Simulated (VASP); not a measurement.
# Si (P-1) in VASP: a series of runs

Si is run at these levels: PBE; tasks: single point.

Everything below comes from runs of VASP 6.6.1. Logs are shortened: lines on timing, memory, paths and dates and some standing lists are left out, and cuts for length are marked.

### 1 The cell of the first run

The typed cell holds 2 atoms: a = 2.558 Å, b = 2.426 Å, c = 4.123 Å, α = 88.70°, β = 90.13°, γ = 121.90°.

### 2 Single point, PBE

The input, INCAR:

```
ALGO     = Normal         # electronic algorithm
EDIFF    = 1E-6           # SCF threshold, eV
ENCUT    = 520            # plane-wave cutoff, eV
GGA      = PE             # functional
ISIF     = 2              # what is computed and relaxed
ISMEAR   = -1             # smearing method
LASPH    = T              # aspherical terms in the spheres
LCHARG   = F              # write CHGCAR
LREAL    = F              # projectors in reciprocal space
LWAVE    = F              # write WAVECAR
NBANDS   = 11             # bands
NELM     = 80             # most SCF steps
PREC     = Accurate       # precision mode
SIGMA    = 0.1            # smearing width, eV
```

The input, KPOINTS:

```
k-points
0
Gamma
  9 9 5
```

The input, POSCAR:

```
Si
1.0
    2.5577500000     -0.0019000000     -0.0028000000
   -1.2805200000      2.0601800000      0.0276800000
   -0.0047500000      0.0515600000      4.1222600000
Si
2
Direct
    0.2982300000      0.6411700000      0.2690800000
    0.6886842679      0.3391182293      0.7654986835
```

Potentials or basis: VASP PAW PBE potentials, release 64 (Si).

Run with:

```bash
$ cat potpaw_PBE.64/Si/POTCAR > POTCAR
$ mpirun -np 1 vasp_std > vasp.out
```

OUTCAR:

```text
EDIFF = 1E-6
   ENCUT = 520
   GGA = PE
   ISIF = 2
   ISMEAR = -1
   LASPH = T
   LREAL = F
   NELM = 80
   PREC = Accurate

 ion  position               nearest neighbor table
   1  0.298  0.641  0.269-   2 2.43   2 2.47   2 2.50   2 2.53   2 2.53   2 2.59
   2  0.689  0.339  0.765-   1 2.43   1 2.47   1 2.50   1 2.53   1 2.53   1 2.59

  LATTYP: Found a triclinic cell.
 ALAT       =     2.4258687692
 B/A-ratio  =     0.9986067025
 C/A-ratio  =     1.6994262941
 COS(alpha) =     0.0202885349
 COS(beta)  =     0.0226390250
 COS(gamma) =     0.4433821758

  Lattice vectors:

 A1 = (   1.2805200000,  -2.0601800000,  -0.0276800000)
 A2 = (  -1.2772300000,  -2.0582800000,  -0.0248800000)
 A3 = (   0.0047500000,  -0.0515600000,  -4.1222600000)

Analysis of symmetry for initial positions (statically):
=====================================================================
 Subroutine PRICEL returns:
 Original cell was already a primitive cell.

 Routine SETGRP: Setting up the symmetry group for a
 triclinic supercell.

 Subroutine GETGRP returns: Found  2 space group operations
 (whereof  1 operations were pure point group operations)
 out of a pool of  2 trial point group operations.

The static configuration has the point symmetry C_1 .
 The point group associated with its full space group is S_2 .

Analysis of symmetry for dynamics (positions and initial velocities):
=====================================================================
 Subroutine PRICEL returns:
 Original cell was already a primitive cell.

 Routine SETGRP: Setting up the symmetry group for a
 triclinic supercell.

 Subroutine GETGRP returns: Found  2 space group operations
 (whereof  1 operations were pure point group operations)
 out of a pool of  2 trial point group operations.

The dynamic configuration has the point symmetry C_1 .
 The point group associated with its full space group is S_2 .

 Subroutine INISYM returns: Found  2 space group operations
 (whereof  1 operations are pure point group operations),
 and found     1 'primitive' translations

----------------------------------------------------------------------------------------

                                     Primitive cell

  volume of cell :      21.7084

  direct lattice vectors                    reciprocal lattice vectors
     2.557750000 -0.001900000 -0.002800000     0.391146414  0.243154731 -0.002590597
    -1.280520000  2.060180000  0.027680000     0.000354145  0.485696217 -0.006074536
[... 86 lines left out ...]
   LREAL  =      F    real-space projection
   EDIFFG = 0.1E-04   stopping-criterion for IOM
   NSW    =      0    number of steps for IOM
   IBRION =     -1    ionic relax: 0-MD 1-quasi-New 2-CG
   NFREE  =      0    steps in history (QN), initial steepest desc. (CG)
   ISIF   =      2    stress and relaxation
   ISYM   =      2    0-nonsym 1-usesym 2-fastsym
   POTIM  = 0.5000    time-step for ionic-motion
   TEBEG  =    0.0;   TEEND  =   0.0 temperature during run
   PSTRESS=    0.0 pullay stress
   NELECT =       8.0000    total number of electrons
   NUPDOWN=      -1.0000    fix difference up-down
   EMIN   =  10.00;   EMAX   =-10.00  energy-range for DOS
   EFERMI =   0.00;   METHOD = LEGACY
   ISMEAR =    -1;   SIGMA  =   0.10  broadening in eV -4-tet -1-fermi 0-gaus
   EFERMI_NEDOS =   21; number of points for ismear=-14 and -15
   IALGO  =     38    algorithm
   IMIX   =      4    mixing-type and parameters
     AMIX     =   0.40;   BMIX     =  1.00
     AMIX_MAG =   1.60;   BMIX_MAG =  1.00
  volume/ion in A,a.u.               =      10.85        73.25
  Fermi-wavevector in a.u.,A,eV,Ry     =   1.173713  2.217997 18.743431  1.377603
  Thomas-Fermi vector in A             =   2.310122
   LORBIT       =      0    0 simple, 1 ext, 2 COOP (PROOUT), +10 PAW based schemes
   GGA     = PE    functional components
   LHFCALC =     F    Hartree Fock is set to
   AEXX    =    0.0000 exact exchange contribution
   IVDW    =     0    specifies the selected vdW correction
   LEPSILON=     F    determine dielectric tensor
   LRPA    =     F    only Hartree local field effects (RPA)
 non-spin polarized calculation
  energy-cutoff  :      520.00
  volume of cell :       21.71
 maximum number of plane-waves:       599
   NGX =  9   NGY =  9   NGZ = 15

 number of electron       8.0000000 magnetization

 Free energy of the ion-electron system (eV)
  ---------------------------------------------------
  ext. energy  EPLUGINS =         0.00000000
  ---------------------------------------------------
  free energy    TOTEN  =        -9.03806381 eV

  energy without entropy =       -9.01368551  energy(sigma->0) =       -9.02587466

 E-fermi :  14.2989     XC(G=0): -12.3931

 val. band max:       14.2957190291   @ k =   0.3333   0.2222   0.4000
 cond. band min:      14.3010990536   @ k =   0.3333  -0.4444   0.2000
 fundamental gap:      0.0053800245
 Fermi energy:        14.2988833949

 k-point     1 :       0.0000    0.0000    0.0000
  band No.  band energies     occupation
      1      -2.9669      2.00000
      2       5.3116      2.00000
      3       5.4766      2.00000
      4      24.3674      0.00000
      5      24.7182      0.00000
      6      25.8739      0.00000
      7      26.8611      0.00000
      8      26.9696      0.00000
      9      28.8215      0.00000
     10      30.1819      0.00000
     11      30.3201      0.00000
[... 309 lines left out ...]
 k-point    24 :      -0.0000    0.3333    0.0000
  band No.  band energies     occupation
      1       0.7959      2.00000
      2       8.6098      2.00000
      3       9.0799      2.00000
      4      12.1441      2.00000
      5      18.0828      0.00000
      6      18.8126      0.00000
      7      19.6699      0.00000
      8      21.4963      0.00000
      9      25.0916      0.00000
     10      25.9340      0.00000
     11      28.1585      0.00000

 [... further k-points ...]
[... 5 lines left out ...]
  --------------------------------------------------------------------------------------
  -------------------------------------------------------------------------------------
  Total        5.5081145      6.5810439      7.1121177      0.1393643     -0.2351718     -0.0987061
  in kB      406.5232050    485.7101324    524.9057319     10.2856986    -17.3567187     -7.2849481
  external PRESSURE =     472.3796898 kB  Pullay stress =       0.0000000 kB

 VOLUME and BASIS-vectors are now :
 -----------------------------------------------------------------------------
  energy-cutoff  :      520.00
  volume of cell :       21.71
      direct lattice vectors                 reciprocal lattice vectors
     2.557750000 -0.001900000 -0.002800000     0.391146414  0.243154731 -0.002590597
    -1.280520000  2.060180000  0.027680000     0.000354145  0.485696217 -0.006074536
    -0.004750000  0.051560000  4.122260000     0.000263304 -0.003096175  0.242624407

 POSITION                                       TOTAL-FORCE (eV/Angst)
 -----------------------------------------------------------------------------------
     -0.05951      1.33423      1.12613         0.103882      0.040839     -0.169407
      1.32360      0.73681      3.16304        -0.103882     -0.040839      0.169407
 -----------------------------------------------------------------------------------
    total drift:                                0.000000     -0.000000      0.000000

  FREE ENERGIE OF THE ION-ELECTRON SYSTEM (eV)
  ---------------------------------------------------
  free  energy   TOTEN  =        -9.0380638149 eV

  energy  without entropy=       -9.0136855058  energy(sigma->0) =       -9.02587466
```

OSZICAR:

```text
N       E                     dE             d eps       ncg     rms          rms(c)
DAV:   1     0.714495731229E+01    0.71450E+01   -0.37016E+03  4474   0.635E+02
DAV:   2    -0.873030697949E+01   -0.15875E+02   -0.15227E+02  5840   0.920E+01
DAV:   3    -0.910890134302E+01   -0.37859E+00   -0.37606E+00  5839   0.113E+01
DAV:   4    -0.910980554179E+01   -0.90420E-03   -0.90410E-03  5382   0.704E-01
DAV:   5    -0.910980770183E+01   -0.21600E-05   -0.21591E-05  5672   0.307E-02    0.659E+00
DAV:   6    -0.906483949224E+01    0.44968E-01   -0.88630E-03  5192   0.474E-01    0.372E+00
DAV:   7    -0.903830529635E+01    0.26534E-01   -0.14640E-02  4879   0.638E-01    0.240E-01
DAV:   8    -0.903815058728E+01    0.15471E-03   -0.20432E-04  6022   0.945E-02    0.108E-01
DAV:   9    -0.903806437428E+01    0.86213E-04   -0.64625E-05  5075   0.484E-02    0.202E-02
DAV:  10    -0.903806381489E+01    0.55939E-06   -0.49867E-07  4218   0.547E-03
   1 F= -.90380638E+01 E0= -.90258747E+01  d E =-.243783E-01
```

stdout:

```text
POSCAR found type information on POSCAR Si
 POSCAR found :  1 types and       2 ions
 scaLAPACK will be used
 LDA part: xc-table for (Slater+PW92), standard interpolation
 POSCAR, INCAR and KPOINTS ok, starting setup
 FFT: planning ... GRIDC
 FFT: planning ... GRID_SOFT
 FFT: planning ... GRID
 WAVECAR not read
 entering main loop
```

It took 50 s on 1 thread of Intel Xeon 8259CL, shared host; peak memory 0.15 GiB.

Results:

| Property | Result |
| --- | --- |
| Free energy | -9.0381 eV |
| Pressure | 47.2 GPa |
| Largest force | 0.203 eV/Å |
| Band gap on the k mesh | zero (band 4 reaches 24.37 eV, above the bottom of band 5 at 10.70 eV) |

Forces in eV/Å, atoms in the order of the input:
```
Si   0.104  0.041 -0.169
Si  -0.104 -0.041  0.169
```

Stress tensor (GPa, compression positive):
```
40.65  1.03 -0.73
 1.03 48.57 -1.74
-0.73 -1.74 52.49
```

### 3 Single point, PBE

The input, INCAR:

```
PREC = Accurate
ENCUT = 520
EDIFF = 1E-7
ISMEAR = -1
SIGMA = 0.1
LREAL = False
LASPH = True
NELM = 100
ALGO = Normal
ISIF = 2
LWAVE = False
LCHARG = False
GGA = PE
NBANDS = 11
```

The input, KPOINTS:

```
Automatic mesh
0
Gamma
  9 9 5
```

POSCAR: that of step 2 with these lines changed.

```diff
@@ -9,2 +9,2 @@
     0.2982300000      0.6411700000      0.2690800000
-    0.6886842679      0.3391182293      0.7654986835
+    0.6828170717      0.3391129171      0.7654947339
```

Potentials or basis: VASP PAW PBE potentials, release 64 (Si).

Run with:

```bash
$ cat potpaw_PBE.64/Si/POTCAR > POTCAR
$ mpirun -np 1 vasp_std > vasp.out
```

Run time: 57 s. Hardware: 1 thread of Intel Xeon 8259CL, shared host; peak memory 0.15 GiB.

The run converged. Its results:

```yaml
Free_energy: -9.0395 eV
Pressure: 47.1 GPa
Largest_force: 0.193 eV/Å
Band_gap_on_the_k_mesh: zero (band 4 reaches 24.38 eV, above the bottom of band 5 at 10.70 eV)
```

Forces on the atoms (eV/Å):
```
Si   0.089  0.038 -0.167
Si  -0.089 -0.038  0.167
```

Stress tensor (GPa, compression positive):
```
40.63  0.92 -0.62
 0.92 48.51 -1.76
-0.62 -1.76 52.27
```

Levels at points of the mesh, in eV from the Fermi level:
```tsv
k point	band 1	band 2	band 3	band 4	band 5	band 6	band 7	band 8
(0.00, 0.00, 0.00)	-17.27	-8.99	-8.82	10.08	10.41	11.58	12.57	12.66
```

### 4 Single point, PBE

This run uses another cell than the first one, of 10.91 Å³/atom, 1.005 times its volume.

The input, INCAR:

```
SYSTEM = Si
PREC     = Accurate       ! precision mode
ENCUT    = 520            ! plane-wave cutoff, eV
EDIFF    = 1E-6           ! SCF threshold, eV
ISMEAR   = -1             ! smearing method
SIGMA    = 0.1            ! smearing width, eV
LREAL    = .False.        ! projectors in reciprocal space
LASPH    = .True.         ! aspherical terms in the spheres
NELM     = 60             ! most SCF steps
ALGO     = Normal         ! electronic algorithm
ISIF     = 2              ! what is computed and relaxed
LWAVE    = .False.        ! write WAVECAR
LCHARG   = .False.        ! write CHGCAR
GGA      = PE             ! functional
NBANDS   = 11             ! bands
```

The input, KPOINTS:

```
regular mesh
0
Gamma
  9 9 5
  0 0 0
```

The input, POSCAR:

```
Si
1.0
    2.5620058315     -0.0019031614     -0.0028046589
   -1.2826506528      2.0636079265      0.0277260567
   -0.0047579035      0.0516457905      4.1291190143
Si
2
Direct
    0.2982300000      0.6411700000      0.2690800000
    0.6906400000      0.3391200000      0.7655000000
```

Run with:

```bash
$ cat potpaw_PBE.64/Si/POTCAR > POTCAR
$ mpirun -np 1 vasp_std > vasp.out
```

Wall time 46 s (1 thread of Intel Xeon 8259CL, shared host); peak memory 0.15 GiB.

It converged, with:

| Quantity | Value |
| --- | --- |
| Free energy | -9.0691 eV |
| Pressure | 45.9 GPa |
| Largest force | 0.201 eV/Å |
| Band gap on the k mesh | zero (band 4 reaches 24.24 eV, above the bottom of band 5 at 10.62 eV) |

Forces on the atoms (eV/Å):
```
Si   0.104  0.039 -0.168
Si  -0.104 -0.039  0.168
```

Stress tensor (GPa, compression positive):
```
39.42  1.06 -0.76
 1.06 47.20 -1.71
-0.76 -1.71 51.12
```

Levels at points of the mesh, in eV from the Fermi level:
```
           k point  band 1  band 2  band 3  band 4  band 5  band 6  band 7  band 8
(0.00, 0.00, 0.00)  -17.21   -8.95   -8.81   10.02   10.40   11.53   12.52   12.64
```

(Part 1 of 2 ends here.)
